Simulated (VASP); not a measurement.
# Ga2Cu (P2/m) in VASP: a series of runs

The runs below take Ga2Cu through single point, with PBEsol.

Program: VASP 6.6.1. These are calculated values, not measurements. Logs are shortened: lines on timing, memory, paths and dates and some standing lists are left out, and cuts for length are marked.

**1. The cell of the first run**

Symmetry: P2/m, No. 10, monoclinic system. Conventional cell: a = 2.804 Å, b = 2.804 Å, c = 5.743 Å, α = 90.00°, β = 90.86°, γ = 90.00°. Within 3.3 Å of Ga (site symmetry m) lie 6 Ga at 2.49 to 3.25 Å and 4 Cu at 2.56 to 2.57 Å. Cu (site symmetry 2/m) has 8 Ga at 2.56 to 2.57 Å and 4 Cu at 2.80 Å within 3.4 Å.

**2. Single point, PBEsol (shear of c along a, cell held: +1.5 %, then relaxed in part)**

Contents of INCAR:

```
ALGO = Fast
EDIFF = 1E-6
ENCUT = 520
GGA = PS
ISIF = 2
ISMEAR = 0
LASPH = True
LCHARG = False
LREAL = False
LWAVE = False
NBANDS = 26
NELM = 60
PREC = Accurate
SIGMA = 0.1
```

Contents of KPOINTS:

```
k-points
0
Gamma
  16 16 8
```

Contents of POSCAR:

```
Ga2Cu
1.0
    2.8040580216      0.0000000000      0.0000000000
    0.0000000000      2.8040580216      0.0000000000
    0.0861384844      0.0000000000      5.7425656288
Ga Cu
2 1
Direct
    0.4903552806      0.5000000000      0.2832780644
    0.5096447194      0.5000000000      0.7167219356
    0.0000000000      0.0000000000      0.0000000000
```

Potentials or basis: VASP PAW PBE potentials, release 64 (Ga_d, Cu).

Command:

```sh
$ cat potpaw_PBE.64/Ga_d/POTCAR potpaw_PBE.64/Cu/POTCAR > POTCAR
$ mpirun -np 1 vasp_std > vasp.out
```

OUTCAR:

```text
EDIFF = 1E-6
   ENCUT = 520
   GGA = PS
   ISIF = 2
   ISMEAR = 0
   LASPH = True
   LREAL = False
   NELM = 60
   PREC = Accurate

 ion  position               nearest neighbor table
   1  0.490  0.500  0.283-   2 2.49   3 2.56   3 2.56   3 2.57   3 2.57
   2  0.510  0.500  0.717-   1 2.49   3 2.56   3 2.56   3 2.57   3 2.57
   3  0.000  0.000  0.000-   1 2.56   2 2.56   1 2.56   2 2.56   2 2.57   2 2.57   1 2.57   1 2.57

  LATTYP: Found a simple monoclinic cell.
 ALAT       =     2.8040580216
 B/A-ratio  =     1.0000000000
 C/A-ratio  =     2.0481785993
 COS(beta)  =    -0.0149983128

  Lattice vectors:

 A1 = (   2.8040580216,   0.0000000000,   0.0000000000)
 A2 = (   0.0000000000,  -2.8040580216,   0.0000000000)
 A3 = (  -0.0861384844,   0.0000000000,  -5.7425656288)

Analysis of symmetry for initial positions (statically):
=====================================================================
 Subroutine PRICEL returns:
 Original cell was already a primitive cell.

 Routine SETGRP: Setting up the symmetry group for a
 simple monoclinic supercell.

 Subroutine GETGRP returns: Found  4 space group operations
 (whereof  4 operations were pure point group operations)
 out of a pool of  4 trial point group operations.

The static configuration has the point symmetry C_2h.

Analysis of symmetry for dynamics (positions and initial velocities):
=====================================================================
 Subroutine PRICEL returns:
 Original cell was already a primitive cell.

 Routine SETGRP: Setting up the symmetry group for a
 simple monoclinic supercell.

 Subroutine GETGRP returns: Found  4 space group operations
 (whereof  4 operations were pure point group operations)
 out of a pool of  4 trial point group operations.

The dynamic configuration has the point symmetry C_2h.

 Subroutine INISYM returns: Found  4 space group operations
 (whereof  4 operations are pure point group operations),
 and found     1 'primitive' translations

----------------------------------------------------------------------------------------

                                     Primitive cell

  volume of cell :      45.1523

  direct lattice vectors                    reciprocal lattice vectors
     2.804058022  0.000000000  0.000000000     0.356626001  0.000000000 -0.005349390
     0.000000000  2.804058022  0.000000000     0.000000000  0.356626001  0.000000000
     0.086138484  0.000000000  5.742565629     0.000000000  0.000000000  0.174138193

  length of vectors
     2.804058022  2.804058022  5.743211631     0.356666120  0.356626001  0.174138193

  position of ions in fractional coordinates (direct lattice)
     0.490355281  0.500000000  0.283278064
     0.509644719  0.500000000  0.716721936
     0.000000000  0.000000000  0.000000000

  ion indices of the primitive-cell ions
   primitive index   ion index
                 1           1
                 2           2
                 3           3

----------------------------------------------------------------------------------------

 KPOINTS: k-points

Automatic generation of k-mesh.
 Grid dimensions read from file:
 generate k-points for:   16   16    8

 Generating k-lattice:

  Cartesian coordinates                     Fractional coordinates (reciprocal lattice)
     0.022289125  0.000000000 -0.000334337     0.062500000  0.000000000  0.000000000
     0.000000000  0.022289125  0.000000000     0.000000000  0.062500000  0.000000000
     0.000000000  0.000000000  0.021767274     0.000000000  0.000000000  0.125000000

  Length of vectors
     0.022291632  0.022289125  0.021767274

  Shift w.r.t. Gamma in fractional coordinates (k-lattice)
     0.000000000  0.000000000  0.000000000

 Subroutine IBZKPT returns following result:
 ===========================================

 Found    594 irreducible k-points:

 Following reciprocal coordinates:
            Coordinates               Weight
  0.000000  0.000000  0.000000      1.000000
  0.062500  0.000000  0.000000      2.000000
  0.125000  0.000000  0.000000      2.000000
  0.187500  0.000000  0.000000      2.000000
  0.250000  0.000000  0.000000      2.000000
  0.312500  0.000000  0.000000      2.000000
[... 16 lines left out ...]
  0.250000  0.125000  0.000000      4.000000
  0.312500  0.125000  0.000000      4.000000
 [... further k-points ...]
   k-points           NKPTS =    594   k-points in BZ     NKDIM =    594   number of bands    NBANDS=     26
   number of dos      NEDOS =    301   number of ions     NIONS =      3
   total plane-waves  NPLWV =  27648
   dimension x,y,z NGX =    24 NGY =   24 NGZ =   48
   dimension x,y,z NGXF=    48 NGYF=   48 NGZF=   96
   ions per type =               2   1
   NGX,Y,Z   is equivalent  to a cutoff of  14.23, 14.23, 13.89 a.u.
   NGXF,Y,Z  is equivalent  to a cutoff of  28.46, 28.46, 27.79 a.u.
 SYSTEM =  unknown system
   PREC   = accura    normal or accurate (medium, high low for compatibility)
   ISTART =      0    job   : 0-new  1-cont  2-samecut
   ICHARG =      2    charge: 1-file 2-atom 10-const
   ISPIN  =      1    spin polarized calculation?
   LNONCOLLINEAR =      F non collinear calculations
   LSORBIT =      F    spin-orbit coupling
   LASPH  =      T    aspherical Exc in radial PAW
   ENCUT  =  520.0 eV  38.22 Ry    6.18 a.u.   5.21  5.21 10.68*2*pi/ulx,y,z
   NELM   =     60;   NELMIN=  2; NELMDL= -5     # of ELM steps
   EDIFF  = 0.1E-05   stopping-criterion for ELM
   LREAL  =      F    real-space projection
   EDIFFG = 0.1E-04   stopping-criterion for IOM
   NSW    =      0    number of steps for IOM
   IBRION =     -1    ionic relax: 0-MD 1-quasi-New 2-CG
   NFREE  =      0    steps in history (QN), initial steepest desc. (CG)
   ISIF   =      2    stress and relaxation
   ISYM   =      2    0-nonsym 1-usesym 2-fastsym
   POTIM  = 0.5000    time-step for ionic-motion
   TEBEG  =    0.0;   TEEND  =   0.0 temperature during run
   PSTRESS=    0.0 pullay stress
   NELECT =      37.0000    total number of electrons
   NUPDOWN=      -1.0000    fix difference up-down
   EMIN   =  10.00;   EMAX   =-10.00  energy-range for DOS
   EFERMI =   0.00;   METHOD = LEGACY
   ISMEAR =     0;   SIGMA  =   0.10  broadening in eV -4-tet -1-fermi 0-gaus
   EFERMI_NEDOS =   21; number of points for ismear=-14 and -15
   IALGO  =     68    algorithm
   IMIX   =      4    mixing-type and parameters
     AMIX     =   0.40;   BMIX     =  1.00
     AMIX_MAG =   1.60;   BMIX_MAG =  1.00
  volume/ion in A,a.u.               =      15.05       101.57
  Fermi-wavevector in a.u.,A,eV,Ry     =   1.531965  2.894993 31.931728  2.346916
  Thomas-Fermi vector in A             =   2.639236
   LORBIT       =      0    0 simple, 1 ext, 2 COOP (PROOUT), +10 PAW based schemes
   GGA     = PS    functional components
   LHFCALC =     F    Hartree Fock is set to
   AEXX    =    0.0000 exact exchange contribution
   IVDW    =     0    specifies the selected vdW correction
   LEPSILON=     F    determine dielectric tensor
   LRPA    =     F    only Hartree local field effects (RPA)
 non-spin polarized calculation
 RMM-DIIS sequential band-by-band and
 Gauss-broadening in eV      SIGMA  =   0.10
  energy-cutoff  :      520.00
  volume of cell :       45.15
 maximum number of plane-waves:      1236
 NGX is ok and might be reduce to    24
   NGX = 11   NGY = 11   NGZ = 21

 number of electron      37.0000005 magnetization

 Free energy of the ion-electron system (eV)
  ---------------------------------------------------
  ext. energy  EPLUGINS =         0.00000000
  ---------------------------------------------------
  free energy    TOTEN  =       -11.32162572 eV

  energy without entropy =      -11.31693973  energy(sigma->0) =      -11.31928273

 E-fermi :   6.8383     XC(G=0): -12.0138

 val. band max:        6.8314427243   @ k =  -0.1250   0.5000   0.1250
 cond. band min:       6.8400771399   @ k =   0.4375   0.3750   0.3750
 fundamental gap:      0.0086344155
 Fermi energy:         6.8382926372

 k-point     1 :       0.0000    0.0000    0.0000
  band No.  band energies     occupation
      1      -8.3708      2.00000
      2      -8.3498      2.00000
      3      -8.3004      2.00000
      4      -8.0556      2.00000
      5      -8.0519      2.00000
      6      -8.0051      2.00000
[... 18 lines left out ...]
     25      17.6800      0.00000
     26      19.3154      0.00000

 k-point     2 :       0.0625    0.0000    0.0000
  band No.  band energies     occupation
      1      -8.3678      2.00000
      2      -8.3403      2.00000
      3      -8.2922      2.00000
      4      -8.0642      2.00000
      5      -8.0515      2.00000
      6      -7.9993      2.00000
[... 18 lines left out ...]
     25      17.9411      0.00000
     26      19.2177      0.00000

 k-point     3 :       0.1250    0.0000    0.0000
  band No.  band energies     occupation
      1      -8.3617      2.00000
      2      -8.3110      2.00000
      3      -8.2705      2.00000
      4      -8.0901      2.00000
      5      -8.0502      2.00000
      6      -7.9797      2.00000
[... 18 lines left out ...]
     25      17.8601      0.00000
     26      18.3854      0.00000

 k-point     4 :       0.1875    0.0000    0.0000
  band No.  band energies     occupation
      1      -8.3542      2.00000
      2      -8.2667      2.00000
      3      -8.2425      2.00000
      4      -8.1294      2.00000
      5      -8.0484      2.00000
      6      -7.9670      2.00000
[... 18 lines left out ...]
     25      18.1746      0.00000
     26      18.6524      0.00000
[... 496 lines left out ...]
      1      -8.3318      2.00000
      2      -8.2380      2.00000
      3      -8.2012      2.00000
      4      -8.1272      2.00000
      5      -8.0805      2.00000
      6      -7.9913      2.00000
[... 18 lines left out ...]
     25      17.0823      0.00000
     26      18.0261      0.00000

 k-point    23 :       0.2500    0.1250    0.0000
  band No.  band energies     occupation
      1      -8.3217      2.00000
      2      -8.1868      2.00000
      3      -8.1706      2.00000
      4      -8.1679      2.00000
      5      -8.0777      2.00000
      6      -8.0178      2.00000
[... 18 lines left out ...]
     25      17.3802      0.00000
     26      18.4837      0.00000

 k-point    24 :       0.3125    0.1250    0.0000
  band No.  band energies     occupation
      1      -8.3128      2.00000
      2      -8.2131      2.00000
      3      -8.1422      2.00000
      4      -8.1358      2.00000
      5      -8.0745      2.00000
      6      -8.0440      2.00000
[... 18 lines left out ...]
     25      17.7913      0.00000
     26      19.2154      0.00000

 [... further k-points ...]
[... 5 lines left out ...]
  --------------------------------------------------------------------------------------
  -------------------------------------------------------------------------------------
  Total        0.0061935      0.0151525      0.0610170      0.0000000      0.0000000     -0.1245896
  in kB        0.2197685      0.5376695      2.1651177      0.0000000      0.0000000     -4.4209182
  external PRESSURE =       0.9741852 kB  Pullay stress =       0.0000000 kB

 VOLUME and BASIS-vectors are now :
 -----------------------------------------------------------------------------
  energy-cutoff  :      520.00
  volume of cell :       45.15
      direct lattice vectors                 reciprocal lattice vectors
     2.804058022  0.000000000  0.000000000     0.356626001  0.000000000 -0.005349390
     0.000000000  2.804058022  0.000000000     0.000000000  0.356626001  0.000000000
     0.086138484  0.000000000  5.742565629     0.000000000  0.000000000  0.174138193

 POSITION                                       TOTAL-FORCE (eV/Angst)
 -----------------------------------------------------------------------------------
      1.39939      1.40203      1.62674        -0.001182     -0.000000      0.027735
      1.49081      1.40203      4.11582         0.001182      0.000000     -0.027735
      0.00000      0.00000      0.00000         0.000000     -0.000000      0.000000
 -----------------------------------------------------------------------------------
    total drift:                                0.000000     -0.000000     -0.000000

  FREE ENERGIE OF THE ION-ELECTRON SYSTEM (eV)
  ---------------------------------------------------
  free  energy   TOTEN  =       -11.3216257223 eV

  energy  without entropy=      -11.3169397347  energy(sigma->0) =      -11.31928273
```

It took 17 min on 1 thread of AMD EPYC 7R13, shared host; peak memory 0.65 GiB.

Results:

```yaml
Free_energy: -11.3216 eV
Pressure: 0.1 GPa
Largest_force: 0.028 eV/Å
Band_gap_on_the_k_mesh: zero (an odd number of electrons rules out a gap without spin polarisation)
```

Forces on the atoms (eV/Å):
```
Ga  -0.001  0.000  0.028
Ga   0.001  0.000 -0.028
Cu   0.000  0.000  0.000
```

Caveat: the cell differs from its parent crystal (shear of c along a, cell held: +1.5 %, then relaxed in part); the PAW data sets were made with another functional, which shifts forces and pressure a little.

**3. Single point, PBEsol (shear of c along a, cell held: +3.0 %, then relaxed in part)**

Contents of INCAR:

```
  PREC = Accurate
  ENCUT = 520
  EDIFF = 1E-6
  ISMEAR = 0
  SIGMA = 0.1
  LREAL = F
  LASPH = T
  NELM = 100
  ALGO = Fast
  ISIF = 2
  LWAVE = F
  LCHARG = F
  GGA = PS
  NBANDS = 26
```

Contents of KPOINTS:

```
regular mesh
0
Gamma
  16 16 8
```

Contents of POSCAR:

```
Ga2Cu
1.0
    2.8040580216      0.0000000000      0.0000000000
    0.0000000000      2.8040580216      0.0000000000
    0.1722769689      0.0000000000      5.7425656288
Ga Cu
2 1
Direct
    0.4804827383      0.5000000000      0.2836900802
    0.5195172617      0.5000000000      0.7163099198
    0.0000000000      0.0000000000      0.0000000000
```

Potentials or basis: VASP PAW PBE potentials, release 64 (Ga_d, Cu).

Command:

```sh
$ cat potpaw_PBE.64/Ga_d/POTCAR potpaw_PBE.64/Cu/POTCAR > POTCAR
$ mpirun -np 1 vasp_std > vasp.out
```

It took 22 min on 1 thread of AMD EPYC 7R13, shared host; peak memory 0.65 GiB.

It converged, with:

```yaml
Free_energy: -11.3188 eV
Pressure: 0.0 GPa
Largest_force: 0.020 eV/Å
Band_gap_on_the_k_mesh: zero (an odd number of electrons rules out a gap without spin polarisation)
```

Forces on the atoms (eV/Å):
```
Ga   0.000  0.000  0.020
Ga   0.000  0.000 -0.020
Cu   0.000  0.000  0.000
```

Stress tensor (GPa, compression positive):
```
-0.11  0.00 -0.97
 0.00 -0.05  0.00
-0.97  0.00  0.17
```

Levels at points of the mesh, in eV from the Fermi level:
```csv
k point,band 15,band 16,band 17,band 18,band 19,band 20,band 21,band 22,band 23,band 24
"(0.00, 0.00, 0.00)",-3.51,-3.51,-3.39,-3.16,6.31,6.63,6.67,9.61,10.40,10.77
"(0.50, 0.00, 0.00)",-3.61,-3.39,-2.63,-2.50,-2.10,-0.77,2.07,10.58,10.77,12.17
"(0.00, 0.50, 0.00)",-3.61,-3.39,-2.50,-2.41,-2.34,-0.75,2.06,10.63,10.84,12.30
"(0.50, 0.50, 0.00)",-2.79,-2.25,-2.24,-1.66,1.53,2.28,2.54,2.65,3.17,4.71
"(0.00, 0.00, 0.50)",-3.52,-3.52,-3.16,-1.39,0.99,7.63,7.68,8.41,8.46,11.12
"(0.50, 0.00, 0.50)",-3.98,-3.60,-3.50,-3.39,-2.15,3.66,3.86,6.21,6.27,11.14
"(0.00, 0.50, 0.50)",-3.98,-3.60,-3.51,-3.39,-2.15,3.68,3.99,6.09,6.24,11.17
"(0.50, 0.50, 0.50)",-2.79,-2.10,-1.25,-1.21,0.29,0.33,1.01,2.91,3.35,5.69
```

Caveat: the cell differs from its parent crystal (shear of c along a, cell held: +3.0 %, then relaxed in part); the PAW data sets were made with another functional, which shifts forces and pressure a little.
